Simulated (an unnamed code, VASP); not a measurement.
**AlAs in two plane-wave programs**

Wanted: the spread between two codes on one cell, functional and k mesh. The cell is taken from a series of runs on this material, whose earlier steps may have relaxed, scaled, displaced or heated it; both programs get it as it stands.

Program: the unnamed code. Level of theory: plane waves, with VASP 6.6.1 beside it; PBE. Results are calculated unless marked as measured.

## 1. The structure

Symmetry: I-4m2, No. 119, tetragonal system. The conventional cell has a = 4.038 Å, b = 4.038 Å, c = 5.785 Å, α = 90.00°, β = 90.00°, γ = 90.00°. Nearest to Al lie 4 As at 2.48 Å. As has 4 Al at 2.48 Å nearest. Farther neighbours are not listed.

Coordinates:

```xyz
2
Lattice="0.0000 2.8551 2.8927 2.8551 0.0000 2.8927 2.8551 2.8551 0.0000" Properties=species:S:1:pos:R:3 pbc="T T T"
Al    0.0000    0.0000    0.0000
As    4.2827    4.2827    4.3390
```

## 2. VASP: zone-centre phonons, PBE

Second derivatives magnify differences that forces hide, and they need a tight electronic threshold.

Lines of VASP's logs that name or quote its potential files are left out.

Input file INCAR:

```
SYSTEM = AlAs
PREC = Accurate
ENCUT = 500
EDIFF = 1E-08
NELM = 120
ISMEAR = 0
SIGMA = 0.01
LREAL = .FALSE.
ALGO = Normal
GGA = PE
NBANDS = 10
LORBIT = 11
LWAVE = .FALSE.
LCHARG = .FALSE.
ISIF = 2
IBRION = 8
LEPSILON = .TRUE.
LASPH = .TRUE.
GGA_COMPAT = .FALSE.
EFERMI = MIDGAP
KPAR = 2
```

Input file POSCAR:

```
AlAs
1.0
    0.0000000000      2.8551337458      2.8926594739
    2.8551337458      0.0000000000      2.8926594739
    2.8551337458      2.8551337458      0.0000000000
Al As
1 1
Direct
    0.0000000000      0.0000000000      0.0000000000
    0.7500000000      0.7500000000      0.7500000000
```

Input file KPOINTS:

```
Automatic mesh
0
Gamma
12 12 12
0 0 0
```

Potentials, in the order of the species: Al and As (PBE family, release 64).

Launch:

```bash
mpirun -np 2 vasp_std
```

Numbers of over 12 decimals in the logs are rounded to 6 here.

Log:

```text
[banner, memory and clock lines left out]
running    2 mpi-ranks, on    1 nodes
 distrk:  each k-point on    1 cores,    2 groups
 distr:  one band on    1 cores,    1 groups

 POSCAR found type information on POSCAR AlAs
 POSCAR found :  2 types and       2 ions
 LDA part: xc-table for (Slater+PW92), standard interpolation
 POSCAR, INCAR and KPOINTS ok, starting setup
 FFT: planning ... GRIDC
 FFT: planning ... GRID_SOFT
 FFT: planning ... GRID
 WAVECAR not read
 entering main loop
       N       E                     dE             d eps       ncg     rms          rms(c)
DAV:   1     0.135156608978E+02    0.13516E+02   -0.29062E+03  3276   0.574E+02
DAV:   2    -0.872094204656E+01   -0.22237E+02   -0.21344E+02  4280   0.885E+01
DAV:   3    -0.959586573576E+01   -0.87492E+00   -0.87355E+00  4112   0.184E+01
DAV:   4    -0.960217382429E+01   -0.63081E-02   -0.63077E-02  3856   0.182E+00
DAV:   5    -0.960228865887E+01   -0.11483E-03   -0.11483E-03  3940   0.234E-01    0.311E+00
DAV:   6    -0.941773655132E+01    0.18455E+00   -0.35950E-01  3476   0.230E+00    0.180E+00
DAV:   7    -0.938787894159E+01    0.29858E-01   -0.16396E-01  3792   0.169E+00    0.669E-01
DAV:   8    -0.938846310810E+01   -0.58417E-03   -0.11271E-02  3460   0.528E-01    0.110E-01
DAV:   9    -0.938858604873E+01   -0.12294E-03   -0.41404E-04  3880   0.125E-01    0.643E-02
DAV:  10    -0.938873128152E+01   -0.14523E-03   -0.21742E-04  3598   0.843E-02    0.941E-03
DAV:  11    -0.938873287553E+01   -0.15940E-05   -0.25182E-05  3998   0.210E-02    0.669E-03
DAV:  12    -0.938873285689E+01    0.18647E-07   -0.16191E-06  3628   0.733E-03    0.280E-03
DAV:  13    -0.938873299189E+01   -0.13500E-06   -0.65955E-07  3654   0.371E-03    0.143E-03
DAV:  14    -0.938873297959E+01    0.12305E-07   -0.30404E-08  3730   0.941E-04    0.567E-04
DAV:  15    -0.938873298705E+01   -0.74609E-08   -0.42265E-09  1844   0.314E-04
   1 F= -.93887330E+01 E0= -.93887330E+01  d E =0.000000E+00
 Linear response reoptimize wavefunctions to high precision
DAV:   1    -0.938873299041E+01   -0.33681E-08   -0.59290E-10  2492   0.145E-04
DAV:   2    -0.938873299042E+01   -0.67075E-11   -0.58460E-11  1788   0.510E-05
 Linear response G [H, r] |phi>, progress :
  Direction:   1
       N       E                     dE             d eps       ncg     rms
RMM:   1    -0.420639894928E+02   -0.42064E+02    0.54652E+01  8398   0.445E+01
RMM:   2    -0.341104137050E+02    0.79536E+01   -0.35240E+00  5366   0.114E+01
RMM:   3    -0.341205484067E+02   -0.10135E-01   -0.71599E-02  5443   0.161E+00
RMM:   4    -0.341206814958E+02   -0.13309E-03   -0.19860E-03  5792   0.276E-01
RMM:   5    -0.341206636669E+02    0.17829E-04   -0.88610E-05  5758   0.569E-02
RMM:   6    -0.341206633107E+02    0.35625E-06   -0.76621E-06  5973   0.132E-02
RMM:   7    -0.341206630532E+02    0.25751E-06   -0.15777E-06  5967   0.323E-03
RMM:   8    -0.341206629831E+02    0.70090E-07   -0.78212E-06  6252   0.855E-04
RMM:   9    -0.341206629808E+02    0.22348E-08   -0.39023E-06  5874   0.257E-04
RMM:  10    -0.341206629877E+02   -0.68543E-08   -0.17863E-06  4711   0.104E-04
RMM:  11    -0.341206629772E+02    0.10492E-07   -0.66165E-07  3519   0.720E-05
RMM:  12    -0.341206629805E+02   -0.32571E-08   -0.36320E-07  2958   0.696E-05
RMM:  13    -0.341206629766E+02    0.38801E-08   -0.82416E-07  2403   0.694E-05
RMM:  14    -0.341206630073E+02   -0.30697E-07   -0.11428E-06  2091   0.693E-05
 Linear response G [H, r] |phi>, progress :
  Direction:   2
       N       E                     dE             d eps       ncg     rms
RMM:   1    -0.355463228828E+02   -0.35546E+02    0.87639E+01  8217   0.426E+01
RMM:   2    -0.302885814785E+02    0.52577E+01   -0.28510E+00  5329   0.103E+01
RMM:   3    -0.303014646245E+02   -0.12883E-01   -0.61179E-02  5457   0.147E+00
RMM:   4    -0.303016082700E+02   -0.14365E-03   -0.16574E-03  5825   0.254E-01
RMM:   5    -0.303016046518E+02    0.36182E-05   -0.76195E-05  5785   0.529E-02
RMM:   6    -0.303016046430E+02    0.88310E-08   -0.51130E-06  6022   0.124E-02
RMM:   7    -0.303016046184E+02    0.24545E-07   -0.97645E-07  6023   0.306E-03
RMM:   8    -0.303016046396E+02   -0.21205E-07   -0.12449E-06  6266   0.826E-04
RMM:   9    -0.303016046046E+02    0.35007E-07   -0.23813E-06  5789   0.252E-04
RMM:  10    -0.303016045925E+02    0.12074E-07    0.53819E-07  4574   0.109E-04
RMM:  11    -0.303016045932E+02   -0.64336E-09    0.63181E-07  3490   0.782E-05
RMM:  12    -0.303016045882E+02    0.49861E-08    0.12575E-06  2886   0.752E-05
RMM:  13    -0.303016045895E+02   -0.12982E-08    0.17045E-06  2318   0.751E-05
RMM:  14    -0.303016045855E+02    0.40343E-08    0.96768E-07  2116   0.749E-05
 Linear response G [H, r] |phi>, progress :
  Direction:   3
       N       E                     dE             d eps       ncg     rms
RMM:   1    -0.387406303424E+02   -0.38741E+02    0.70047E+01  8176   0.434E+01
RMM:   2    -0.321958775499E+02    0.65448E+01   -0.31654E+00  5309   0.108E+01
[...]
RMM:   6    -0.120240873536E+01   -0.38829E-08   -0.82722E-09  5565   0.719E-04
 change of polarisation eV/A/(eV/A) component  3 :     1.043    -0.545     2.405
 dielectric tensor                  component  3 :     4.003    -2.093    10.227
 Linear response to external field, progress :
  Direction:   1
[...]
RMM:   3    -0.116229236632E+01    0.40011E-01   -0.35765E-02  9115   0.862E-01    0.854E-01
RMM:   4    -0.122235739527E+01   -0.60065E-01   -0.39874E-02  9116   0.974E-01    0.172E-01
RMM:   5    -0.124744719555E+01   -0.25090E-01   -0.15224E-03  9185   0.244E-01    0.265E-02
RMM:   6    -0.124823822125E+01   -0.79103E-03   -0.56876E-05  9564   0.385E-02    0.164E-02
RMM:   7    -0.124954363926E+01   -0.13054E-02   -0.28118E-05  9139   0.306E-02    0.194E-03
RMM:   8    -0.124957595900E+01   -0.32320E-04   -0.13119E-06  9852   0.400E-03    0.609E-04
RMM:   9    -0.124957330732E+01    0.26517E-05   -0.13433E-07  9485   0.190E-03    0.135E-04
RMM:  10    -0.124957674195E+01   -0.34346E-05   -0.15742E-08  9922   0.390E-04    0.727E-05
RMM:  11    -0.124957416260E+01    0.25794E-05   -0.15299E-08  8807   0.116E-04    0.126E-05
RMM:  12    -0.124957459079E+01   -0.42820E-06    0.17389E-10  5497   0.327E-05    0.662E-06
 change of polarisation eV/A/(eV/A) component  3 :     0.811     0.179     2.254
 dielectric tensor                  component  3 :     3.113     0.687     9.650
 Linear response DOF=           4
 Linear response progress:
  Degree of freedom:   1/  4
       N       E                     dE             d eps       ncg     rms          rms(c)
RMM:   1    -0.708734909214E-02   -0.70873E-02    0.76787E-04 23509   0.539E-01
RMM:   2    -0.591074407599E-02    0.11766E-02   -0.53759E-04 14703   0.140E-01    0.451E-02
RMM:   3    -0.583722611792E-02    0.73518E-04   -0.26318E-05 15636   0.313E-02    0.286E-02
RMM:   4    -0.576882881560E-02    0.68397E-04   -0.18736E-05 14885   0.309E-02    0.204E-03
RMM:   5    -0.575901968937E-02    0.98091E-05   -0.78059E-07 16152   0.378E-03    0.102E-03
RMM:   6    -0.575335667017E-02    0.56630E-05   -0.13883E-07 15797   0.169E-03    0.353E-04
RMM:   7    -0.575280959581E-02    0.54707E-06   -0.37700E-08 16126   0.518E-04    0.109E-04
RMM:   8    -0.575274872894E-02    0.60867E-07   -0.12347E-08 16223   0.167E-04    0.242E-05
RMM:   9    -0.575273217687E-02    0.16552E-07   -0.28746E-09 16580   0.423E-05    0.734E-06
RMM:  10    -0.575272153014E-02    0.10647E-07   -0.28791E-10 16677   0.128E-05    0.102E-06
RMM:  11    -0.575272310691E-02   -0.15768E-08   -0.21434E-10 17614   0.363E-06    0.707E-07
 first order change of Fermi-energy  -0.66344E-05
 force on displaced ion       1 direction 1 :  -8.678  -0.000   0.000
 Born effective charge ion    1 direction 1 :   2.127   0.000   0.000
 Linear response progress:
  Degree of freedom:   2/  4
       N       E                     dE             d eps       ncg     rms          rms(c)
RMM:   1    -0.703764279734E-02   -0.70376E-02    0.19441E-03 13438   0.542E-01
RMM:   2    -0.595692945278E-02    0.10807E-02   -0.50451E-04  8692   0.139E-01    0.454E-02
RMM:   3    -0.588984168533E-02    0.67088E-04   -0.18072E-05  9181   0.313E-02    0.287E-02
RMM:   4    -0.582978146391E-02    0.60060E-04   -0.16231E-05  8762   0.305E-02    0.214E-03
RMM:   5    -0.581968984167E-02    0.10092E-04   -0.41436E-07  9419   0.392E-03    0.100E-03
RMM:   6    -0.581417247440E-02    0.55174E-05   -0.84474E-08  9220   0.167E-03    0.361E-04
RMM:   7    -0.581357802373E-02    0.59445E-06   -0.61409E-09  9388   0.528E-04    0.107E-04
RMM:   8    -0.581348397746E-02    0.94046E-07   -0.17683E-10  9508   0.156E-04    0.309E-05
RMM:   9    -0.581347274431E-02    0.11233E-07    0.13076E-09  9575   0.489E-05    0.644E-06
RMM:  10    -0.581345597905E-02    0.16765E-07    0.38192E-09  9810   0.135E-05    0.195E-06
RMM:  11    -0.581346130165E-02   -0.53226E-08   -0.11838E-09 10152   0.441E-06    0.800E-07
 first order change of Fermi-energy   0.13589E+01
 force on displaced ion       1 direction 3 :   0.000   0.000  -8.730
 Born effective charge ion    1 direction 3 :   0.000   0.000   2.188
 Linear response progress:
  Degree of freedom:   3/  4
       N       E                     dE             d eps       ncg     rms          rms(c)
RMM:   1    -0.447144690348E-01   -0.44714E-01    0.86733E-02 22036   0.116E+00
RMM:   2    -0.447800466059E-01   -0.65578E-04   -0.84649E-04 15164   0.194E-01    0.828E-02
RMM:   3    -0.449751607368E-01   -0.19511E-03   -0.55586E-05 15690   0.401E-02    0.482E-02
RMM:   4    -0.454162866006E-01   -0.44113E-03   -0.48334E-05 15482   0.377E-02    0.599E-03
RMM:   5    -0.454126169842E-01    0.36696E-05   -0.15733E-06 16220   0.741E-03    0.216E-03
RMM:   6    -0.454055171783E-01    0.70998E-05   -0.42631E-08 16742   0.107E-03    0.126E-03
RMM:   7    -0.454018259583E-01    0.36912E-05   -0.29682E-08 15907   0.904E-04    0.809E-05
RMM:   8    -0.454019431960E-01   -0.11724E-06   -0.38556E-09 16751   0.175E-04    0.617E-05
RMM:   9    -0.454021405564E-01   -0.19736E-06   -0.19334E-09 16411   0.732E-05    0.948E-06
RMM:  10    -0.454021686846E-01   -0.28128E-07   -0.77569E-10 17540   0.125E-05    0.516E-06
RMM:  11    -0.454021772634E-01   -0.85788E-08   -0.16788E-10 16678   0.587E-06    0.822E-07
 first order change of Fermi-energy   0.47934E-04
 force on displaced ion       2 direction 1 :  -8.674   0.000   0.000
 Born effective charge ion    2 direction 1 :  -2.133   0.000   0.000
 Linear response progress:
  Degree of freedom:   4/  4
       N       E                     dE             d eps       ncg     rms          rms(c)
RMM:   1    -0.447362743611E-01   -0.44736E-01    0.88180E-02 12754   0.116E+00
RMM:   2    -0.448487967043E-01   -0.11252E-03   -0.85283E-04  8929   0.194E-01    0.840E-02
RMM:   3    -0.450485740348E-01   -0.19978E-03   -0.58287E-05  9193   0.409E-02    0.488E-02
RMM:   4    -0.454985202301E-01   -0.44995E-03   -0.51519E-05  9025   0.385E-02    0.615E-03
RMM:   5    -0.454951050873E-01    0.34151E-05   -0.16249E-06  9436   0.770E-03    0.221E-03
RMM:   6    -0.454879099890E-01    0.71951E-05   -0.28851E-08  9736   0.110E-03    0.129E-03
RMM:   7    -0.454841862347E-01    0.37238E-05   -0.19295E-08  9300   0.901E-04    0.862E-05
RMM:   8    -0.454843147564E-01   -0.12852E-06   -0.10671E-09  9750   0.175E-04    0.598E-05
RMM:   9    -0.454845073391E-01   -0.19258E-06    0.81531E-12  9548   0.750E-05    0.932E-06
RMM:  10    -0.454845284385E-01   -0.21099E-07    0.44378E-10 10221   0.122E-05    0.540E-06
RMM:  11    -0.454845378977E-01   -0.94592E-08    0.62549E-10  9662   0.569E-06    0.110E-06
 first order change of Fermi-energy  -0.13582E+01
 force on displaced ion       2 direction 3 :   0.000   0.000  -8.727
 Born effective charge ion    2 direction 3 :   0.000   0.000  -2.194
 Born effective charges drift removed
 Linear response finished
```

OUTCAR, selected parts (step 2):

```text
ion  position               nearest neighbor table
   1  0.000  0.000  0.000-   2 2.48   2 2.48   2 2.48   2 2.48
   2  0.750  0.750  0.750-   1 2.48   1 2.48   1 2.48   1 2.48

  LATTYP: Found a body centered tetragonal cell.
 ALAT       =     4.0377688657
 C/A-ratio  =     1.4328009206

 Subroutine GETGRP returns: Found  8 space group operations
 (whereof  8 operations were pure point group operations)

The static configuration has the point symmetry D_2d.

 Found    163 irreducible k-points:

   k-points           NKPTS =    163   k-points in BZ     NKDIM =    163   number of bands    NBANDS=     10

   dimension x,y,z NGX =    30 NGY =   30 NGZ =   30
   dimension x,y,z NGXF=    60 NGYF=   60 NGZF=   60

   ENCUT  =  500.0 eV  36.75 Ry    6.06 a.u.   7.41  7.41  7.36*2*pi/ulx,y,z

   NELECT =       8.0000    total number of electrons

 k-points in reciprocal lattice and weights: Automatic mesh
   0.00000000  0.00000000  0.00000000       0.001
   0.08333333  0.00000000  0.00000000       0.005
   0.16666667  0.00000000  0.00000000       0.005
   0.25000000 -0.00000000  0.00000000       0.005
   0.33333333  0.00000000  0.00000000       0.005
   0.41666667 -0.00000000  0.00000000       0.005
   0.50000000 -0.00000000  0.00000000       0.002
   0.08333333  0.08333333  0.00000000       0.001
   0.16666667  0.08333333  0.00000000       0.005
[...]
-0.33333333  0.16666667  0.50000000       0.002
  -0.25000000  0.25000000  0.50000000       0.001

 average (electrostatic) potential at core
       1 -76.5691       2 -49.9148

  Total        0.0470159      0.0470159     -0.1692486      0.0000000     -0.0000000      0.0000000
  in kB        1.5972590      1.5972590     -5.7498362      0.0000000     -0.0000000      0.0000000
  external PRESSURE =      -0.8517727 kB  Pullay stress =       0.0000000 kB

  energy-cutoff  :      500.00
  volume of cell :       47.16
      direct lattice vectors                 reciprocal lattice vectors
     0.000000000  2.855133746  2.892659474    -0.175123145  0.175123145  0.172851317
     2.855133746  0.000000000  2.892659474     0.175123145 -0.175123145  0.172851317
     2.855133746  2.855133746  0.000000000     0.175123145  0.175123145 -0.172851317

 POSITION                                       TOTAL-FORCE (eV/Angst)
 -----------------------------------------------------------------------------------
      0.00000      0.00000      0.00000        -0.000000     -0.000000     -0.000000
      4.28270      4.28270      4.33899         0.000000      0.000000      0.000000
 -----------------------------------------------------------------------------------
    total drift:                               -0.000000     -0.000000      0.000000

 MACROSCOPIC STATIC DIELECTRIC TENSOR (including local field effects in DFT)
 ------------------------------------------------------
           9.581510     0.000000     0.000000
           0.000000     9.581510     0.000000
           0.000000     0.000000     9.650217
 ------------------------------------------------------

 PIEZOELECTRIC TENSOR (including local field effects)  for field in x, y, z        (C/m^2)
          XX          YY          ZZ          XY          YZ          ZX
  --------------------------------------------------------------------------------
  x     0.00000     0.00000     0.00000     0.00000     0.67446     0.00000
  y    -0.00000     0.00000     0.00000     0.00000     0.00000     0.67446
  z     0.00000     0.00000     0.00000     0.66597     0.00000     0.00000

 BORN EFFECTIVE CHARGES (including local field effects) (in |e|, cummulative output)
 ---------------------------------------------------------------------------------
 ion    1
    1     2.13111     0.00000    -0.00000
    2     0.00000     2.13111     0.00000
    3     0.00000     0.00000     2.19118
 ion    2
    1    -2.13111     0.00000     0.00000
    2     0.00000    -2.13111     0.00000
    3     0.00000     0.00000    -2.19118

 Eigenvectors and eigenvalues of the dynamical matrix
 ----------------------------------------------------

   1 f  =   10.370581 THz    65.160285 2PiTHz  345.925362 cm-1    42.889259 meV
             X         Y         Z           dx          dy          dz
      0.000000  0.000000  0.000000     0.000000    0.000000    0.857494
      4.282701  4.282701  4.338989     0.000000    0.000000   -0.514494

   2 f  =   10.339142 THz    64.962746 2PiTHz  344.876660 cm-1    42.759237 meV
             X         Y         Z           dx          dy          dz
      0.000000  0.000000  0.000000    -0.723712   -0.459948    0.000000
      4.282701  4.282701  4.338989     0.434208    0.275957    0.000000

   3 f  =   10.339142 THz    64.962746 2PiTHz  344.876660 cm-1    42.759237 meV
             X         Y         Z           dx          dy          dz
      0.000000  0.000000  0.000000    -0.459948    0.723712    0.000000
      4.282701  4.282701  4.338989     0.275957   -0.434208    0.000000

   4 f/i=    0.000791 THz     0.004967 2PiTHz    0.026371 cm-1     0.003270 meV
             X         Y         Z           dx          dy          dz
      0.000000  0.000000  0.000000     0.000000    0.000000   -0.514494
      4.282701  4.282701  4.338989     0.000000    0.000000   -0.857494

   5 f/i=    0.000968 THz     0.006082 2PiTHz    0.032289 cm-1     0.004003 meV
             X         Y         Z           dx          dy          dz
      0.000000  0.000000  0.000000    -0.512883   -0.040497    0.000000
      4.282701  4.282701  4.338989    -0.854842   -0.067497    0.000000

   6 f/i=    0.000968 THz     0.006082 2PiTHz    0.032289 cm-1     0.004003 meV
             X         Y         Z           dx          dy          dz
      0.000000  0.000000  0.000000    -0.040497    0.512883    0.000000
      4.282701  4.282701  4.338989    -0.067497    0.854842    0.000000

 MACROSCOPIC STATIC DIELECTRIC TENSOR IONIC CONTRIBUTION
 ------------------------------------------------------
           2.008595     0.000000    -0.000000
           0.000000     2.008595     0.000000
          -0.000000     0.000000     2.110533
 ------------------------------------------------------

 ELASTIC MODULI CONTR FROM IONIC RELAXATION (kBar)
 Direction    XX          YY          ZZ          XY          YZ          ZX
 --------------------------------------------------------------------------------
 XX           0.0000      0.0000      0.0000      0.0000      0.0000      0.0000
 YY           0.0000      0.0000      0.0000      0.0000      0.0000      0.0000
 ZZ           0.0000      0.0000      0.0000      0.0000      0.0000      0.0000
 XY           0.0000      0.0000      0.0000   -181.3108      0.0000      0.0000
 YZ           0.0000      0.0000      0.0000      0.0000   -188.0283     -0.0000
 ZX           0.0000      0.0000      0.0000      0.0000     -0.0000   -176.2576
 --------------------------------------------------------------------------------

 PIEZOELECTRIC TENSOR IONIC CONTR  for field in x, y, z        (C/m^2)
          XX          YY          ZZ          XY          YZ          ZX
  --------------------------------------------------------------------------------
  x     0.00000     0.00000     0.00000     0.00000    -0.57827    -0.00000
  y     0.00000     0.00000     0.00000     0.00000    -0.00000    -0.55988
  z     0.00000     0.00000     0.00000    -0.58208     0.00000     0.00000
```

(Continued in part 2 of 2.)

[Lines on the potential files, build, host, timing and source positions are cut from VASP's logs without a mark.]

[Logs are printed without paths, hosts, clocks, repeated set-up lines and the standing remarks that a program may print on its own settings, such as how far it seeks lower states.]

[Hosts, paths, dates, database ids (printed as entryN), source tags and the programs' standing remarks are cut or masked in the printed files.]

[VASP runs that did not converge can be left out without a line of their own.]
